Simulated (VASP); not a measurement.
# Be5Au (F-43m) in VASP: notebook

Be5Au is run at these levels: r2SCAN; tasks: relaxation of cell and atoms, relaxation of the atoms.

Everything below comes from runs of VASP 6.6.1. Logs are shortened: lines on timing, memory, paths and dates and some standing lists are left out, and cuts for length are marked.

## (1) The cell of the first run

It takes space group F-43m (No. 216, cubic). Conventional cell: a = 6.097 Å, b = 6.097 Å, c = 6.097 Å, α = 90.00°, β = 90.00°, γ = 90.00°. Be (site symmetry 3m) has 9 Be at 2.16 to 2.53 Å and 3 Au at 2.53 Å within 2.9 Å. Be (site symmetry -43m) has 12 Be at 2.53 Å and 4 Au at 2.64 Å within 3.3 Å. Within 3.3 Å of Au (site symmetry -43m) lie 16 Be at 2.53 to 2.64 Å.

## (2) Relaxation of cell and atoms, r2SCAN

POSCAR reads:

```
Be5Au
1.0
    0.0000000000      3.0485000000      3.0485000000
    3.0485000000      0.0000000000      3.0485000000
    3.0485000000      3.0485000000      0.0000000000
Be Au
5 1
Direct
    0.3750000000      0.8750000000      0.3750000000
    0.3750000000      0.3750000000      0.8750000000
    0.3750000000      0.3750000000      0.3750000000
    0.8750000000      0.3750000000      0.3750000000
    0.7500000000      0.7500000000      0.7500000000
    0.0000000000      0.0000000000      0.0000000000
```

INCAR.step1 reads:

```
PREC = Accurate ; ENCUT = 600
ISMEAR = 0 ; SIGMA = 0.1
LREAL = F ; LASPH = T
NELM = 80 ; GGA = PE
ALGO = Normal ; EDIFF = 1E-4
LWAVE = T ; LCHARG = F
```

INCAR.step2 reads:

```
PREC = Accurate ; ENCUT = 600
EDIFF = 1E-7 ; ISMEAR = 0
SIGMA = 0.1 ; LREAL = F
LASPH = T ; NELM = 80
ALGO = Normal ; ISIF = 3
LWAVE = F ; LCHARG = F
METAGGA = R2SCAN ; LMIXTAU = T
IBRION = 2 ; NSW = 100
EDIFFG = -0.005 ; ISTART = 1
```

KPOINTS reads:

```
regular mesh
0
Gamma
  10 10 10
```

Potentials or basis: VASP PAW PBE potentials, release 64 (Be, Au).

Started as:

```sh
> cat potpaw_PBE.64/Be/POTCAR potpaw_PBE.64/Au/POTCAR > POTCAR
> cp INCAR.step1 INCAR
> mpirun -np 1 vasp_std > vasp.out
> cp INCAR.step2 INCAR
> mpirun -np 1 vasp_std > vasp.out
```

OUTCAR:

```text
PREC = Accurate
   ENCUT = 600
   EDIFF = 1E-7
   ISMEAR = 0
   LREAL = F
   LASPH = T
   NELM = 80
   ISIF = 3
   METAGGA = R2SCAN
   IBRION = 2
   NSW = 100
   EDIFFG = -0.005
   ISTART = 1

 ion  position               nearest neighbor table
   1  0.375  0.875  0.375-   3 2.16   2 2.16   2 2.16   3 2.16   4 2.16   4 2.16   6 2.53   6 2.53
                             6 2.53
   2  0.375  0.375  0.875-   3 2.16   1 2.16   3 2.16   4 2.16   1 2.16   4 2.16   6 2.53   6 2.53
                             6 2.53
   3  0.375  0.375  0.375-   1 2.16   2 2.16   4 2.16   2 2.16   1 2.16   4 2.16   6 2.53   6 2.53
                             6 2.53
   4  0.875  0.375  0.375-   3 2.16   2 2.16   1 2.16   1 2.16   2 2.16   3 2.16   6 2.53   6 2.53
                             6 2.53
   5  0.750  0.750  0.750-   6 2.64   6 2.64   6 2.64   6 2.64
   6  0.000  0.000  0.000-   1 2.53   2 2.53   4 2.53   1 2.53   4 2.53   2 2.53   3 2.53   2 2.53
                             3 2.53   1 2.53   3 2.53   4 2.53   5 2.64   5 2.64   5 2.64   5 2.64

  LATTYP: Found a face centered cubic cell.
 ALAT       =     6.0970000000

  Lattice vectors:

 A1 = (   0.0000000000,   3.0485000000,   3.0485000000)
 A2 = (   3.0485000000,   0.0000000000,   3.0485000000)
 A3 = (   3.0485000000,   3.0485000000,   0.0000000000)

Analysis of symmetry for initial positions (statically):
=====================================================================
 Subroutine PRICEL returns:
 Original cell was already a primitive cell.

 Routine SETGRP: Setting up the symmetry group for a
 face centered cubic supercell.

 Subroutine GETGRP returns: Found 24 space group operations
 (whereof 24 operations were pure point group operations)
 out of a pool of 48 trial point group operations.

The static configuration has the point symmetry T_d .

Analysis of symmetry for dynamics (positions and initial velocities):
=====================================================================
 Subroutine PRICEL returns:
 Original cell was already a primitive cell.

 Routine SETGRP: Setting up the symmetry group for a
 face centered cubic supercell.

 Subroutine GETGRP returns: Found 24 space group operations
 (whereof 24 operations were pure point group operations)
 out of a pool of 48 trial point group operations.

The dynamic configuration has the point symmetry T_d .

 Subroutine INISYM returns: Found 24 space group operations
 (whereof 24 operations are pure point group operations),
 and found     1 'primitive' translations

----------------------------------------------------------------------------------------

                                     Primitive cell

  volume of cell :      56.6616

  direct lattice vectors                    reciprocal lattice vectors
     0.000000000  3.048500000  3.048500000    -0.164015089  0.164015089  0.164015089
     3.048500000  0.000000000  3.048500000     0.164015089 -0.164015089  0.164015089
     3.048500000  3.048500000  0.000000000     0.164015089  0.164015089 -0.164015089

  length of vectors
     4.311230045  4.311230045  4.311230045     0.284082468  0.284082468  0.284082468

  position of ions in fractional coordinates (direct lattice)
     0.375000000  0.875000000  0.375000000
     0.375000000  0.375000000  0.875000000
     0.375000000  0.375000000  0.375000000
     0.875000000  0.375000000  0.375000000
     0.750000000  0.750000000  0.750000000
     0.000000000  0.000000000  0.000000000

  ion indices of the primitive-cell ions
   primitive index   ion index
                 1           1
                 2           2
                 3           3
                 4           4
                 5           5
                 6           6

----------------------------------------------------------------------------------------

 KPOINTS: regular mesh

Automatic generation of k-mesh.
 Grid dimensions read from file:
 generate k-points for:   10   10   10

 Generating k-lattice:

  Cartesian coordinates                     Fractional coordinates (reciprocal lattice)
    -0.016401509  0.016401509  0.016401509     0.100000000  0.000000000  0.000000000
     0.016401509 -0.016401509  0.016401509     0.000000000  0.100000000  0.000000000
     0.016401509  0.016401509 -0.016401509     0.000000000  0.000000000  0.100000000

  Length of vectors
     0.028408247  0.028408247  0.028408247

  Shift w.r.t. Gamma in fractional coordinates (k-lattice)
     0.000000000  0.000000000  0.000000000

 Subroutine IBZKPT returns following result:
 ===========================================

 Found     47 irreducible k-points:

 Following reciprocal coordinates:
            Coordinates               Weight
  0.000000  0.000000  0.000000      1.000000
  0.100000  0.000000  0.000000      8.000000
  0.200000  0.000000  0.000000      8.000000
  0.300000  0.000000  0.000000      8.000000
  0.400000  0.000000  0.000000      8.000000
  0.500000  0.000000  0.000000      4.000000
[... 16 lines left out ...]
  0.300000  0.300000  0.000000      6.000000
  0.400000  0.300000  0.000000     24.000000
 [... further k-points ...]
   k-points           NKPTS =     47   k-points in BZ     NKDIM =     47   number of bands    NBANDS=     14
   number of dos      NEDOS =    301   number of ions     NIONS =      6
   total plane-waves  NPLWV =  46656
   dimension x,y,z NGX =    36 NGY =   36 NGZ =   36
   dimension x,y,z NGXF=    72 NGYF=   72 NGZF=   72
   ions per type =               5   1
   NGX,Y,Z   is equivalent  to a cutoff of  13.88, 13.88, 13.88 a.u.
   NGXF,Y,Z  is equivalent  to a cutoff of  27.76, 27.76, 27.76 a.u.
 SYSTEM =  unknown system
   PREC   = accura    normal or accurate (medium, high low for compatibility)
   ISTART =      1    job   : 0-new  1-cont  2-samecut
   ICHARG =      0    charge: 1-file 2-atom 10-const
   ISPIN  =      1    spin polarized calculation?
   LNONCOLLINEAR =      F non collinear calculations
   LSORBIT =      F    spin-orbit coupling
   LASPH  =      T    aspherical Exc in radial PAW
   ENCUT  =  600.0 eV  44.10 Ry    6.64 a.u.   8.61  8.61  8.61*2*pi/ulx,y,z
   NELM   =     80;   NELMIN=  2; NELMDL=  0     # of ELM steps
   EDIFF  = 0.1E-06   stopping-criterion for ELM
   LREAL  =      F    real-space projection
   EDIFFG = -.5E-02   stopping-criterion for IOM
   NSW    =    100    number of steps for IOM
   IBRION =      2    ionic relax: 0-MD 1-quasi-New 2-CG
   NFREE  =      1    steps in history (QN), initial steepest desc. (CG)
   ISIF   =      3    stress and relaxation
   ISYM   =      2    0-nonsym 1-usesym 2-fastsym
   POTIM  = 0.5000    time-step for ionic-motion
   TEBEG  =    0.0;   TEEND  =   0.0 temperature during run
   PSTRESS=    0.0 pullay stress
   NELECT =      21.0000    total number of electrons
   NUPDOWN=      -1.0000    fix difference up-down
   EMIN   =  10.00;   EMAX   =-10.00  energy-range for DOS
   EFERMI =   0.00;   METHOD = LEGACY
   ISMEAR =     0;   SIGMA  =   0.10  broadening in eV -4-tet -1-fermi 0-gaus
   EFERMI_NEDOS =   21; number of points for ismear=-14 and -15
   IALGO  =     38    algorithm
   IMIX   =      4    mixing-type and parameters
     AMIX     =   0.40;   BMIX     =  1.00
     AMIX_MAG =   1.60;   BMIX_MAG =  1.00
  volume/ion in A,a.u.               =       9.44        63.73
  Fermi-wavevector in a.u.,A,eV,Ry     =   1.175940  2.222204 18.814602  1.382834
  Thomas-Fermi vector in A             =   2.312312
   LORBIT       =      0    0 simple, 1 ext, 2 COOP (PROOUT), +10 PAW based schemes
   METAGGA = R2SCAN    functional components
   LHFCALC =     F    Hartree Fock is set to
   AEXX    =    0.0000 exact exchange contribution
   IVDW    =     0    specifies the selected vdW correction
   LEPSILON=     F    determine dielectric tensor
   LRPA    =     F    only Hartree local field effects (RPA)
 conjugate gradient relaxation of ions
 non-spin polarized calculation
 Gauss-broadening in eV      SIGMA  =   0.10
  energy-cutoff  :      600.00
  volume of cell :       56.66
 maximum number of plane-waves:      1917
   NGX = 17   NGY = 17   NGZ = 17

--------------------------------------- Ionic step        1  -------------------------------------------

 number of electron      20.9999999 magnetization

 Free energy of the ion-electron system (eV)
  ---------------------------------------------------
  ext. energy  EPLUGINS =         0.00000000
  ---------------------------------------------------
  free energy    TOTEN  =       -72.84993530 eV

  energy without entropy =      -72.84434233  energy(sigma->0) =      -72.84713881

------------------------ aborting loop because EDIFF is reached ----------------------------------------

  FORCE on cell =-STRESS in cart. coord.  units (eV):
  Direction    XX          YY          ZZ          XY          YZ          ZX
  --------------------------------------------------------------------------------------
  -------------------------------------------------------------------------------------
  Total        0.0673398      0.0673398      0.0673398     -0.0000000      0.0000000      0.0000000
  in kB        1.9041191      1.9041191      1.9041191     -0.0000000      0.0000000      0.0000000
  external PRESSURE =       1.9041191 kB  Pullay stress =       0.0000000 kB
[... 65 lines left out ...]
  energy  without entropy=      -72.8448237500  energy(sigma->0) =      -72.84760647

--------------------------------------- Ionic step        3  -------------------------------------------

 number of electron      20.9999999 magnetization

 Free energy of the ion-electron system (eV)
  ---------------------------------------------------
  ext. energy  EPLUGINS =         0.00000000
  ---------------------------------------------------
  free energy    TOTEN  =       -72.85040008 eV

  energy without entropy =      -72.84483136  energy(sigma->0) =      -72.84761572

 E-fermi :   8.6829     XC(G=0): -12.1077

 val. band max:        8.6721342700   @ k =   0.2000   0.1000   0.0000
 cond. band min:       8.7787227712   @ k =  -0.2000   0.3000   0.1000
 fundamental gap:      0.1065885012
 Fermi energy:         8.6829489035

 k-point     1 :       0.0000    0.0000    0.0000
  band No.  band energies     occupation
      1      -3.9570      2.00000
      2       0.8163      2.00000
      3       0.8163      2.00000
      4       0.8163      2.00000
      5       1.3265      2.00000
      6       1.3265      2.00000
      7       4.0788      2.00000
      8       7.1440      2.00000
      9       7.1440      2.00000
     10       7.1440      2.00000
     11      10.2187      0.00000
     12      10.5121      0.00000
     13      10.5121      0.00000
     14      10.5121      0.00000
[... 375 lines left out ...]
 k-point    24 :       0.4000    0.3000    0.0000
  band No.  band energies     occupation
      1      -2.1196      2.00000
      2       0.1723      2.00000
      3       0.4577      2.00000
      4       1.4321      2.00000
      5       1.6159      2.00000
      6       1.7638      2.00000
      7       2.8516      2.00000
      8       4.1039      2.00000
      9       4.2799      2.00000
     10       5.0403      2.00000
     11       7.3407      2.00000
     12      12.3917      0.00000
     13      12.9491      0.00000
     14      13.9732      0.00000

 [... further k-points ...]

------------------------ aborting loop because EDIFF is reached ----------------------------------------

  FORCE on cell =-STRESS in cart. coord.  units (eV):
  Direction    XX          YY          ZZ          XY          YZ          ZX
  --------------------------------------------------------------------------------------
  -------------------------------------------------------------------------------------
  Total       -0.0100868     -0.0100868     -0.0100868      0.0000000      0.0000000      0.0000000
  in kB       -0.2848140     -0.2848140     -0.2848140      0.0000000      0.0000000      0.0000000
  external PRESSURE =      -0.2848140 kB  Pullay stress =       0.0000000 kB
[... 21 lines left out ...]
  FREE ENERGIE OF THE ION-ELECTRON SYSTEM (eV)
  ---------------------------------------------------
  free  energy   TOTEN  =       -72.8504000801 eV

  energy  without entropy=      -72.8448313636  energy(sigma->0) =      -72.84761572

 reached required accuracy - stopping structural energy minimisation
```

Wall time 3.4 min (1 thread of Intel Xeon Platinum 8559C (Emerald Rapids), shared host); peak memory 0.24 GiB.

What came out:

```yaml
Free_energy: -72.8504 eV
Relaxed_volume: 9.46 Å³/atom
Relaxed_cell: a = 4.313 Å, b = 4.313 Å, c = 4.313 Å, α = 60.00°, β = 60.00°, γ = 60.00°
Space_group_after_relaxing_to_0.1_Å: F-43m (No. 216)
Energy_gained_by_relaxing: 0.1 meV/atom
Ionic_steps: 3
Pressure_after_relaxing: 0.0 GPa
Band_gap_on_the_k_mesh: zero (an odd number of electrons rules out a gap without spin polarisation)
```

Step by step:
```csv
step,energy change (eV),largest force (eV/Å),pressure (GPa),volume (Å³)
1,0.0000,0.0711,0.19,56.66
2,-0.0005,0.0085,-0.06,56.75
3,-0.0005,0.0019,-0.03,56.74
```

Final structure:
```
Be Au
1.0
     0.00000    3.04993    3.04993
     3.04993    0.00000    3.04993
     3.04993    3.04993    0.00000
Be Au
5 1
Cartesian
  3.8107 2.2892 3.8107
  3.8107 3.8107 2.2892
  2.2892 2.2892 2.2892
  2.2892 3.8107 3.8107
  4.5749 4.5749 4.5749
  0.0000 0.0000 0.0000
```

Caveat: the PAW data sets were made with another functional, which shifts forces and pressure a little; spin-orbit coupling is left out, which moves the levels of the heavy elements.

## (3) Relaxation of cell and atoms, r2SCAN, target pressure -2 GPa, at which the enthalpy is minimised

This run uses another cell than the first one, of 9.63 Å³/atom.

POSCAR reads:

```
Be5Au
1.0
    0.0000000000      3.0684309397      3.0684309397
    3.0684309397      0.0000000000      3.0684309397
    3.0684309397      3.0684309397      0.0000000000
Be Au
5 1
Direct
    0.3752773569      0.8741679293      0.3752773569
    0.3752773569      0.3752773569      0.8741679293
    0.3752773569      0.3752773569      0.3752773569
    0.8741679293      0.3752773569      0.3752773569
    0.7500000000      0.7500000000      0.7500000000
    0.0000000000      0.0000000000      0.0000000000
```

INCAR.step1 reads:

```
PREC = Accurate
ENCUT = 600
ISMEAR = 0
SIGMA = 0.1
LREAL = F
LASPH = T
NELM = 80
GGA = PE
ALGO = Normal
EDIFF = 1E-4
LWAVE = T
LCHARG = F
```

INCAR.step2 reads:

```
PREC = Accurate
ENCUT = 600
EDIFF = 1E-6
ISMEAR = 0
SIGMA = 0.1
LREAL = F
LASPH = T
NELM = 80
ALGO = Normal
ISIF = 3
LWAVE = F
LCHARG = F
METAGGA = R2SCAN
LMIXTAU = T
IBRION = 2
NSW = 70
EDIFFG = -0.008
PSTRESS = -20.0
ISTART = 1
```

KPOINTS reads:

```
Automatic mesh
0
Gamma
  10 10 10
```

Potentials or basis: VASP PAW PBE potentials, release 64 (Be, Au).

Started as:

```sh
> cat potpaw_PBE.64/Be/POTCAR potpaw_PBE.64/Au/POTCAR > POTCAR
> cp INCAR.step1 INCAR
> mpirun -np 1 vasp_std > vasp.out
> cp INCAR.step2 INCAR
> mpirun -np 1 vasp_std > vasp.out
```

Wall time 2.5 min (1 thread of Intel Xeon Platinum 8559C (Emerald Rapids), shared host); peak memory 0.25 GiB.

The run converged. Its results:

| Quantity | Value |
| --- | --- |
| Free energy | -72.8458 eV |
| Relaxed volume | 9.58 Å³/atom |
| Relaxed cell | a = 4.332 Å, b = 4.332 Å, c = 4.332 Å, α = 60.00°, β = 60.00°, γ = 60.00° |
| Space group after relaxing (to 0.1 Å) | F-43m (No. 216) |
| Energy change on relaxing (the run minimises the enthalpy) | -0.7 meV/atom |
| Ionic steps | 2 |
| Pressure after relaxing | -1.9 GPa |
| Band gap on the k mesh | zero (an odd number of electrons rules out a gap without spin polarisation) |

Forces in eV/Å, atoms in the order of the input:
```
Be  -0.001  0.001 -0.001
Be  -0.001 -0.001  0.001
Be   0.001  0.001  0.001
Be   0.001 -0.001 -0.001
Be   0.000  0.000  0.000
Au   0.000  0.000  0.000
```

Step by step:
```csv
step,energy change (eV),largest force (eV/Å),pressure (GPa),volume (Å³)
1,0.0000,0.0044,-2.57,57.78
2,-0.0040,0.0023,-1.88,57.49
```

Final structure:
```
Be Au
1.0
     0.00000    3.06335    3.06335
     3.06335    0.00000    3.06335
     3.06335    3.06335    0.00000
Be Au
5 1
Direct
  0.37526 0.87423 0.37526
  0.37526 0.37526 0.87423
  0.37526 0.37526 0.37526
  0.87423 0.37526 0.37526
  0.75000 0.75000 0.75000
  0.00000 0.00000 0.00000
```

Levels at points of the mesh, in eV from the Fermi level:
| k point | band 7 | band 8 | band 9 | band 10 | band 11 | band 12 | band 13 | band 14 |
| --- | --- | --- | --- | --- | --- | --- | --- | --- |
| (0.00, 0.00, 0.00) | -4.55 | -1.52 | -1.52 | -1.52 | 1.49 | 1.81 | 1.81 | 1.81 |
| (0.50, 0.00, 0.00) | -6.73 | -4.01 | -2.81 | -2.81 | 0.76 | 0.76 | 1.76 | 4.42 |
| (0.50, 0.50, 0.00) | -6.65 | -5.18 | -5.18 | -3.75 | -1.76 | 4.58 | 5.42 | 5.42 |

Caveat: the cell is relaxed towards a set pressure, so the run minimises the enthalpy, not the energy; the PAW data sets were made with another functional, which shifts forces and pressure a little; spin-orbit coupling is left out, which moves the levels of the heavy elements.

(Continued in part 2 of 2.)

The gap in the log of VASP goes by the Fermi energy; the results here count the filled bands.